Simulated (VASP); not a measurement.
Set up this calculation in VASP 6.6.1, as the native input.

```
Task                   : single point
Functional             : PBE
Potentials or basis    : VASP PAW PBE potentials, release 64 (Si)
Cutoff                 : 520 eV
k mesh                 : 10 × 10 × 10
Occupations            : gaussian, width 0.05 eV
Spin                   : no spin polarisation
Dipole correction      : no
Further INCAR settings : ALGO = Normal; EDIFF = 1e-06; NBANDS = 16
```

The structure of Si lies in POSCAR:

```
Si
1.0
   -3.3457641741      3.3457641741      2.0270386424
    3.3457641741     -3.3457641741      2.0270386424
    3.3457641741      3.3457641741     -2.0270386424
Si
4
Direct
    0.1786098831      0.1786098831      0.3572197663
    0.8213901169      0.8213901169      0.6427802337
    0.1786098831      0.8213901169      0.0000000000
    0.8213901169      0.1786098831      0.0000000000
```

This cell differs from its parent crystal: strain +0.0500 x Voigt [0, 0, 1, 0, 0, 0].

These files were run (other wordings do the same):

INCAR

```
SYSTEM = Si
PREC     = Accurate       ! precision mode
ENCUT    = 520            ! plane-wave cutoff, eV
EDIFF    = 1E-6           ! SCF threshold, eV
ISMEAR   = 0              ! smearing method
SIGMA    = 0.05           ! smearing width, eV
LREAL    = .False.        ! projectors in reciprocal space
LASPH    = .True.         ! aspherical terms in the spheres
NELM     = 60             ! most SCF steps
ALGO     = Normal         ! electronic algorithm
ISIF     = 2              ! what is computed and relaxed
LWAVE    = .False.        ! write WAVECAR
LCHARG   = .True.         ! write CHGCAR
GGA      = PE             ! functional
LELF     = .True.         ! ELF
LVHAR    = .True.       
NBANDS   = 16             ! bands
```

KPOINTS

```
Automatic mesh
0
Gamma
  10 10 10
  0 0 0
```

Potentials or basis: VASP PAW PBE potentials, release 64 (Si).

Command:

```bash
$ cat potpaw_PBE.64/Si/POTCAR > POTCAR
$ mpirun -np 1 vasp_std > vasp.out
```

Results of the run:

The pressure is -3.6 GPa and the largest force is 0.359 eV/Å. The band gap on the k mesh is zero (filled and empty bands touch).

Caveat: the cell differs from its parent crystal (strain +0.0500 x Voigt [0, 0, 1, 0, 0, 0]); the cell stands under tension; semilocal functionals underestimate gaps, so a narrow gap can read as zero.

Wall time 2.5 min on 1 thread of Intel(R) Xeon(R) Platinum 8488C (Sapphire Rapids) (shared host), peak memory 0.28 GiB.
